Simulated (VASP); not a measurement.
# LuAgO2 (R-3m) in VASP: a series of runs

The runs below take LuAgO2 through single point, with r2SCAN.

All numbers are computed with VASP 6.6.1; they aren't measurements. Logs are shortened: lines on timing, memory, paths and dates and some standing lists are left out, and cuts for length are marked.

### Step 1. The cell of the first run

It takes space group R-3m (No. 166, trigonal). Conventional cell: a = 3.355 Å, b = 3.355 Å, c = 18.606 Å, α = 90.00°, β = 90.00°, γ = 120.00°. Within 2.9 Å of Lu (site symmetry -3m) lie 6 O at 2.20 Å. Within 2.7 Å of Ag (site symmetry -3m) lie 2 O at 2.05 Å. O (site symmetry 3m) has 1 Ag at 2.05 Å and 3 Lu at 2.20 Å within 2.7 Å.

### Step 2. Single point, r2SCAN

POSCAR

```
LuAgO2
1.0
    1.6774931414      0.9685011167      6.2020889897
   -1.6774931414      0.9685011167      6.2020889897
    0.0000000000     -1.9370022335      6.2020889897
Lu Ag O
1 1 2
Direct
    0.5000000000      0.5000000000      0.5000000000
    0.0000000000      0.0000000000      0.0000000000
    0.8898668376      0.8898668376      0.8898668376
    0.1101331624      0.1101331624      0.1101331624
```

INCAR.step1

```
SYSTEM = LuAgO2
  PREC = Accurate
  ENCUT = 520
  ISMEAR = 0
  SIGMA = 0.01
  LREAL = .False.
  LASPH = .True.
  NELM = 100
  NBANDS = 32
  GGA = PE
  ALGO = Normal
  EDIFF = 1E-4
  LWAVE = .True.
  LCHARG = .False.
```

INCAR.step2

```
SYSTEM = LuAgO2
  PREC = Accurate
  ENCUT = 520
  EDIFF = 1E-7
  ISMEAR = 0
  SIGMA = 0.01
  LREAL = .False.
  LASPH = .True.
  NELM = 100
  ALGO = Normal
  ISIF = 2
  LWAVE = .False.
  LCHARG = .True.
  METAGGA = R2SCAN
  LMIXTAU = .True.
  LELF = .True.
  LVHAR = .True.
  NBANDS = 32
  ISTART = 1
```

KPOINTS

```
Automatic mesh
0
Gamma
  8 8 8
  0 0 0
```

Potentials or basis: VASP PAW PBE potentials, release 64 (Lu, Ag, O).

Started as:

```console
> cat potpaw_PBE.64/Lu/POTCAR potpaw_PBE.64/Ag/POTCAR potpaw_PBE.64/O/POTCAR > POTCAR
> cp INCAR.step1 INCAR
> mpirun -np 1 vasp_std > vasp.out
> cp INCAR.step2 INCAR
> mpirun -np 1 vasp_std > vasp.out
```

OUTCAR:

```text
SYSTEM = LuAgO2
   PREC = Accurate
   ENCUT = 520
   EDIFF = 1E-7
   ISMEAR = 0
   LREAL = .False.
   LASPH = .True.
   NELM = 100
   ISIF = 2
   METAGGA = R2SCAN
   ISTART = 1

 ion  position               nearest neighbor table
   1  0.500  0.500  0.500-   4 2.20   3 2.20   4 2.20   4 2.20   3 2.20   3 2.20   2 3.66   2 3.66
                             2 3.66   2 3.66   2 3.66   2 3.66
   2  0.000  0.000  0.000-   3 2.05   4 2.05   1 3.66   1 3.66   1 3.66   1 3.66   1 3.66   1 3.66

   3  0.890  0.890  0.890-   2 2.05   1 2.20   1 2.20   1 2.20
   4  0.110  0.110  0.110-   2 2.05   1 2.20   1 2.20   1 2.20

  LATTYP: Found a trigonal (rhomboedric) cell.
 ALAT       =     6.4975291834
 COS(alpha) =     0.8666923648

  Lattice vectors:

 A1 = (   1.6774931414,   0.9685011167,   6.2020889897)
 A2 = (  -1.6774931414,   0.9685011167,   6.2020889897)
 A3 = (   0.0000000000,  -1.9370022335,   6.2020889897)

Analysis of symmetry for initial positions (statically):
=====================================================================
 Subroutine PRICEL returns:
 Original cell was already a primitive cell.

 Routine SETGRP: Setting up the symmetry group for a
 trigonal (rhombohedral) supercell.

 Subroutine GETGRP returns: Found 12 space group operations
 (whereof 12 operations were pure point group operations)
 out of a pool of 12 trial point group operations.

The static configuration has the point symmetry D_3d.

Analysis of symmetry for dynamics (positions and initial velocities):
=====================================================================
 Subroutine PRICEL returns:
 Original cell was already a primitive cell.

 Routine SETGRP: Setting up the symmetry group for a
 trigonal (rhombohedral) supercell.

 Subroutine GETGRP returns: Found 12 space group operations
 (whereof 12 operations were pure point group operations)
 out of a pool of 12 trial point group operations.

The dynamic configuration has the point symmetry D_3d.

 Subroutine INISYM returns: Found 12 space group operations
 (whereof 12 operations are pure point group operations),
 and found     1 'primitive' translations

----------------------------------------------------------------------------------------

                                     Primitive cell

  volume of cell :      60.4575

  direct lattice vectors                    reciprocal lattice vectors
     1.677493141  0.968501117  6.202088990     0.298063812  0.172087222  0.053745332
    -1.677493141  0.968501117  6.202088990    -0.298063812  0.172087222  0.053745332
     0.000000000 -1.937002233  6.202088990     0.000000000 -0.344174444  0.053745332

  length of vectors
     6.497529183  6.497529183  6.497529183     0.348345530  0.348345530  0.348345530

  position of ions in fractional coordinates (direct lattice)
     0.500000000  0.500000000  0.500000000
     0.000000000  0.000000000  0.000000000
     0.889866838  0.889866838  0.889866838
     0.110133162  0.110133162  0.110133162

  ion indices of the primitive-cell ions
   primitive index   ion index
                 1           1
                 2           2
                 3           3
                 4           4

----------------------------------------------------------------------------------------

 KPOINTS: Automatic mesh

Automatic generation of k-mesh.
 Grid dimensions read from file:
 generate k-points for:    8    8    8

 Generating k-lattice:

  Cartesian coordinates                     Fractional coordinates (reciprocal lattice)
     0.037257976  0.021510903  0.006718167     0.125000000 -0.000000000 -0.000000000
    -0.037257976  0.021510903  0.006718167    -0.000000000  0.125000000 -0.000000000
     0.000000000 -0.043021805  0.006718167     0.000000000  0.000000000  0.125000000

  Length of vectors
     0.043543191  0.043543191  0.043543191

  Shift w.r.t. Gamma in fractional coordinates (k-lattice)
     0.000000000  0.000000000  0.000000000

 Subroutine IBZKPT returns following result:
 ===========================================

 Found     65 irreducible k-points:

 Following reciprocal coordinates:
            Coordinates               Weight
  0.000000  0.000000  0.000000      1.000000
  0.125000  0.000000  0.000000      6.000000
  0.250000  0.000000  0.000000      6.000000
  0.375000  0.000000  0.000000      6.000000
  0.500000  0.000000  0.000000      3.000000
  0.125000  0.125000  0.000000      6.000000
[... 16 lines left out ...]
  0.250000  0.125000  0.125000      6.000000
  0.375000  0.125000  0.125000      6.000000
 [... further k-points ...]
   k-points           NKPTS =     65   k-points in BZ     NKDIM =     65   number of bands    NBANDS=     32
   number of dos      NEDOS =    301   number of ions     NIONS =      4
   total plane-waves  NPLWV = 110592
   dimension x,y,z NGX =    48 NGY =   48 NGZ =   48
   dimension x,y,z NGXF=    96 NGYF=   96 NGZF=   96
   ions per type =               1   1   2
   NGX,Y,Z   is equivalent  to a cutoff of  12.28, 12.28, 12.28 a.u.
   NGXF,Y,Z  is equivalent  to a cutoff of  24.56, 24.56, 24.56 a.u.
 SYSTEM =  LuAgO2
   PREC   = accura    normal or accurate (medium, high low for compatibility)
   ISTART =      1    job   : 0-new  1-cont  2-samecut
   ICHARG =      0    charge: 1-file 2-atom 10-const
   ISPIN  =      1    spin polarized calculation?
   LNONCOLLINEAR =      F non collinear calculations
   LSORBIT =      F    spin-orbit coupling
   LASPH  =      T    aspherical Exc in radial PAW
   ENCUT  =  520.0 eV  38.22 Ry    6.18 a.u.  12.08 12.08 12.08*2*pi/ulx,y,z
   NELM   =    100;   NELMIN=  2; NELMDL=  0     # of ELM steps
   EDIFF  = 0.1E-06   stopping-criterion for ELM
   LREAL  =      F    real-space projection
   EDIFFG = 0.1E-05   stopping-criterion for IOM
   NSW    =      0    number of steps for IOM
   IBRION =     -1    ionic relax: 0-MD 1-quasi-New 2-CG
   NFREE  =      0    steps in history (QN), initial steepest desc. (CG)
   ISIF   =      2    stress and relaxation
   ISYM   =      2    0-nonsym 1-usesym 2-fastsym
   POTIM  = 0.5000    time-step for ionic-motion
   TEBEG  =    0.0;   TEEND  =   0.0 temperature during run
   PSTRESS=    0.0 pullay stress
   NELECT =      48.0000    total number of electrons
   NUPDOWN=      -1.0000    fix difference up-down
   EMIN   =  10.00;   EMAX   =-10.00  energy-range for DOS
   EFERMI =   0.00;   METHOD = LEGACY
   ISMEAR =     0;   SIGMA  =   0.01  broadening in eV -4-tet -1-fermi 0-gaus
   EFERMI_NEDOS =   21; number of points for ismear=-14 and -15
   IALGO  =     38    algorithm
   IMIX   =      4    mixing-type and parameters
     AMIX     =   0.40;   BMIX     =  1.00
     AMIX_MAG =   1.60;   BMIX_MAG =  1.00
  volume/ion in A,a.u.               =      15.11       102.00
  Fermi-wavevector in a.u.,A,eV,Ry     =   1.515905  2.864644 31.265736  2.297967
  Thomas-Fermi vector in A             =   2.625366
   LORBIT       =      0    0 simple, 1 ext, 2 COOP (PROOUT), +10 PAW based schemes
   METAGGA = R2SCAN    functional components
   LHFCALC =     F    Hartree Fock is set to
   AEXX    =    0.0000 exact exchange contribution
   IVDW    =     0    specifies the selected vdW correction
   LEPSILON=     F    determine dielectric tensor
   LRPA    =     F    only Hartree local field effects (RPA)
 non-spin polarized calculation
 Gauss-broadening in eV      SIGMA  =   0.01
  energy-cutoff  :      520.00
  volume of cell :       60.46
 maximum number of plane-waves:      1643
   NGX = 25   NGY = 25   NGZ = 25

 number of electron      48.0000001 magnetization

 Free energy of the ion-electron system (eV)
  ---------------------------------------------------
  ext. energy  EPLUGINS =         0.00000000
  ---------------------------------------------------
  free energy    TOTEN  =       -81.25392242 eV

  energy without entropy =      -81.25392242  energy(sigma->0) =      -81.25392242

 E-fermi :   2.6338     XC(G=0): -11.7151

 val. band max:        2.4890836413   @ k =   0.5000   0.0000   0.0000
 cond. band min:       5.0172076689   @ k =   0.0000   0.0000   0.0000
 fundamental gap:      2.5281240276
 Fermi energy:         2.6337881711

 k-point     1 :       0.0000    0.0000    0.0000
  band No.  band energies     occupation
      1     -52.7428      2.00000
      2     -23.2350      2.00000
      3     -22.6141      2.00000
      4     -22.6141      2.00000
      5     -16.3498      2.00000
      6     -14.9212      2.00000
[... 24 lines left out ...]
     31      13.6844      0.00000
     32      13.6844      0.00000

 k-point     2 :       0.1250    0.0000    0.0000
  band No.  band energies     occupation
      1     -52.7373      2.00000
      2     -23.1937      2.00000
      3     -22.7814      2.00000
      4     -22.6374      2.00000
      5     -16.1371      2.00000
      6     -15.0305      2.00000
[... 24 lines left out ...]
     31      13.7259      0.00000
     32      13.8417      0.00000

 k-point     3 :       0.2500    0.0000    0.0000
  band No.  band energies     occupation
      1     -52.7238      2.00000
      2     -23.1785      2.00000
      3     -23.0590      2.00000
      4     -22.6933      2.00000
      5     -15.7126      2.00000
      6     -15.2402      2.00000
[... 24 lines left out ...]
     31      13.8815      0.00000
     32      14.0538      0.00000

 k-point     4 :       0.3750    0.0000    0.0000
  band No.  band energies     occupation
      1     -52.7103      2.00000
      2     -23.4895      2.00000
      3     -22.9637      2.00000
      4     -22.7484      2.00000
      5     -15.7049      2.00000
      6     -15.0685      2.00000
[... 24 lines left out ...]
     31      14.0675      0.00000
     32      14.4760      0.00000

 k-point     5 :       0.5000    0.0000    0.0000
  band No.  band energies     occupation
      1     -52.7046      2.00000
      2     -23.6153      2.00000
      3     -22.9161      2.00000
      4     -22.7710      2.00000
      5     -15.7981      2.00000
      6     -14.9087      2.00000
[... 584 lines left out ...]
     31      13.7612      0.00000
     32      14.3203      0.00000

 k-point    22 :       0.1250    0.1250    0.1250
  band No.  band energies     occupation
      1     -52.7428      2.00000
      2     -23.2357      2.00000
      3     -22.6140      2.00000
      4     -22.6140      2.00000
      5     -16.3302      2.00000
      6     -14.9464      2.00000
[... 24 lines left out ...]
     31      13.6518      0.00000
     32      13.6518      0.00000

 k-point    23 :       0.2500    0.1250    0.1250
  band No.  band energies     occupation
      1     -52.7373      2.00000
      2     -23.1948      2.00000
      3     -22.7812      2.00000
      4     -22.6374      2.00000
      5     -16.1036      2.00000
      6     -15.0714      2.00000
[... 24 lines left out ...]
     31      13.6697      0.00000
     32      13.8305      0.00000

 k-point    24 :       0.3750    0.1250    0.1250
  band No.  band energies     occupation
      1     -52.7238      2.00000
      2     -23.1790      2.00000
      3     -23.0589      2.00000
      4     -22.6933      2.00000
      5     -15.6517      2.00000
      6     -15.3066      2.00000
[... 24 lines left out ...]
     31      13.7946      0.00000
     32      13.9546      0.00000

 [... further k-points ...]
[... 5 lines left out ...]
  --------------------------------------------------------------------------------------
  -------------------------------------------------------------------------------------
  Total        1.9791695      1.9791695      1.6944589      0.0000000     -0.0000000      0.0000000
  in kB       52.4497520     52.4497520     44.9046685      0.0000000     -0.0000000      0.0000000
  external PRESSURE =      49.9347242 kB  Pullay stress =       0.0000000 kB

 VOLUME and BASIS-vectors are now :
 -----------------------------------------------------------------------------
  energy-cutoff  :      520.00
  volume of cell :       60.46
      direct lattice vectors                 reciprocal lattice vectors
     1.677493141  0.968501117  6.202088990     0.298063812  0.172087222  0.053745332
    -1.677493141  0.968501117  6.202088990    -0.298063812  0.172087222  0.053745332
     0.000000000 -1.937002233  6.202088990     0.000000000 -0.344174444  0.053745332

 POSITION                                       TOTAL-FORCE (eV/Angst)
 -----------------------------------------------------------------------------------
      0.00000     -0.00000      9.30313         0.000000      0.000000      0.000000
      0.00000      0.00000      0.00000        -0.000000      0.000000      0.000000
      0.00000     -0.00000     16.55710        -0.000000     -0.000000      0.139590
      0.00000     -0.00000      2.04917        -0.000000      0.000000     -0.139590
 -----------------------------------------------------------------------------------
    total drift:                               -0.000000     -0.000000      0.000000

  FREE ENERGIE OF THE ION-ELECTRON SYSTEM (eV)
  ---------------------------------------------------
  free  energy   TOTEN  =       -81.2539224159 eV

  energy  without entropy=      -81.2539224159  energy(sigma->0) =      -81.25392242
```

Run time: 19 min. Hardware: 1 thread of AMD EPYC 9R45 (Zen 5), shared host; peak memory 0.44 GiB.

What came out:

* Free energy: -81.2539 eV
* Pressure: 5.0 GPa
* Largest force: 0.140 eV/Å
* Band gap on the k mesh: 2.53 eV (least direct gap 3.36 eV)

Forces in eV/Å, atoms in the order of the input:
```
Lu   0.000  0.000  0.000
Ag   0.000  0.000  0.000
O    0.000  0.000  0.140
O    0.000  0.000 -0.140
```

Stress tensor (GPa, compression positive):
```
5.24 0.00 0.00
0.00 5.24 0.00
0.00 0.00 4.49
```

Levels at points of the mesh, in eV from the valence-band top:
```
           k point  band 21  band 22  band 23  band 24  band 25  band 26  band 27  band 28
(0.00, 0.00, 0.00)    -1.88    -1.32    -0.83    -0.83     2.53     6.67     6.67     6.93
(0.50, 0.00, 0.00)    -2.15    -0.95    -0.70     0.00     3.41     5.47     6.53     8.16
(0.50, 0.50, 0.00)    -1.57    -1.44    -1.34    -0.33     3.92     5.41     6.46     7.34
(0.50, 0.50, 0.50)    -2.12    -1.81    -0.26    -0.26     4.09     4.61     6.61     6.61
```

Caveat: the cell stands under pressure; the PAW data sets were made with another functional, which shifts forces and pressure a little; spin-orbit coupling is left out, which moves the levels of the heavy elements. A k mesh can miss the band edges.

[end of part 1 of 2]
